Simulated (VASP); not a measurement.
**LiCuAuO2: equation of state with PBE**

The system is LiCuAuO2.

```
Au Cu O Li
1.0
     2.83519   -1.65590    0.00000
     2.83519    1.65590    0.00000
    -2.03778    0.00000    7.28757
Au Cu O Li
1 1 2 1
Direct
  0.98375 0.98375 0.94830
  0.53811 0.53811 0.63867
  0.87808 0.87808 0.65117
  0.08049 0.08049 0.22148
  0.42581 0.42581 0.24872
```

The cell comes from a database or a generator and needn't be the stable form of this composition.

```yaml
Program: VASP 6.6.1
Task: equation of state
Functional: PBE
Potentials_or_basis: VASP PAW PBE potentials, release 64 (Au, Cu, O, Li_sv)
Cutoff: 520 eV
k_mesh: 9 × 9 × 4
Occupations: fermi-dirac, width 0.05 eV
Spin: no spin polarisation
Further_INCAR_settings: ALGO = Normal; EDIFF = 1e-07; NBANDS = 26
```

* Equilibrium volume: 13.72 Å³/atom
* Bulk modulus at fixed shape and positions: 95 GPa
* Pressure derivative of the bulk modulus: 4.9

Energy against volume, from the lowest point:
```csv
volume (Å³/atom),energy (meV/atom)
12.864,17.95
13.138,7.94
13.412,2.11
13.685,0.00
13.959,1.20
14.233,5.34
14.507,12.08
```

All runs of the series together: 13 min on 1 thread of Intel(R) Xeon(R) 6975P-C (Granite Rapids) (shared host).

Caveat: the cutoff is under 1.25 times the usual one of these potentials, so pressure, stress and relaxed cells hold a basis-set (Pulay) error; the cell was scaled at fixed shape and fractional positions, which overstates the stiffness of a crystal with free parameters, most of all of layers and chains; the run has no spin polarisation. Spin-orbit coupling is left out, which matters for the levels of Au.
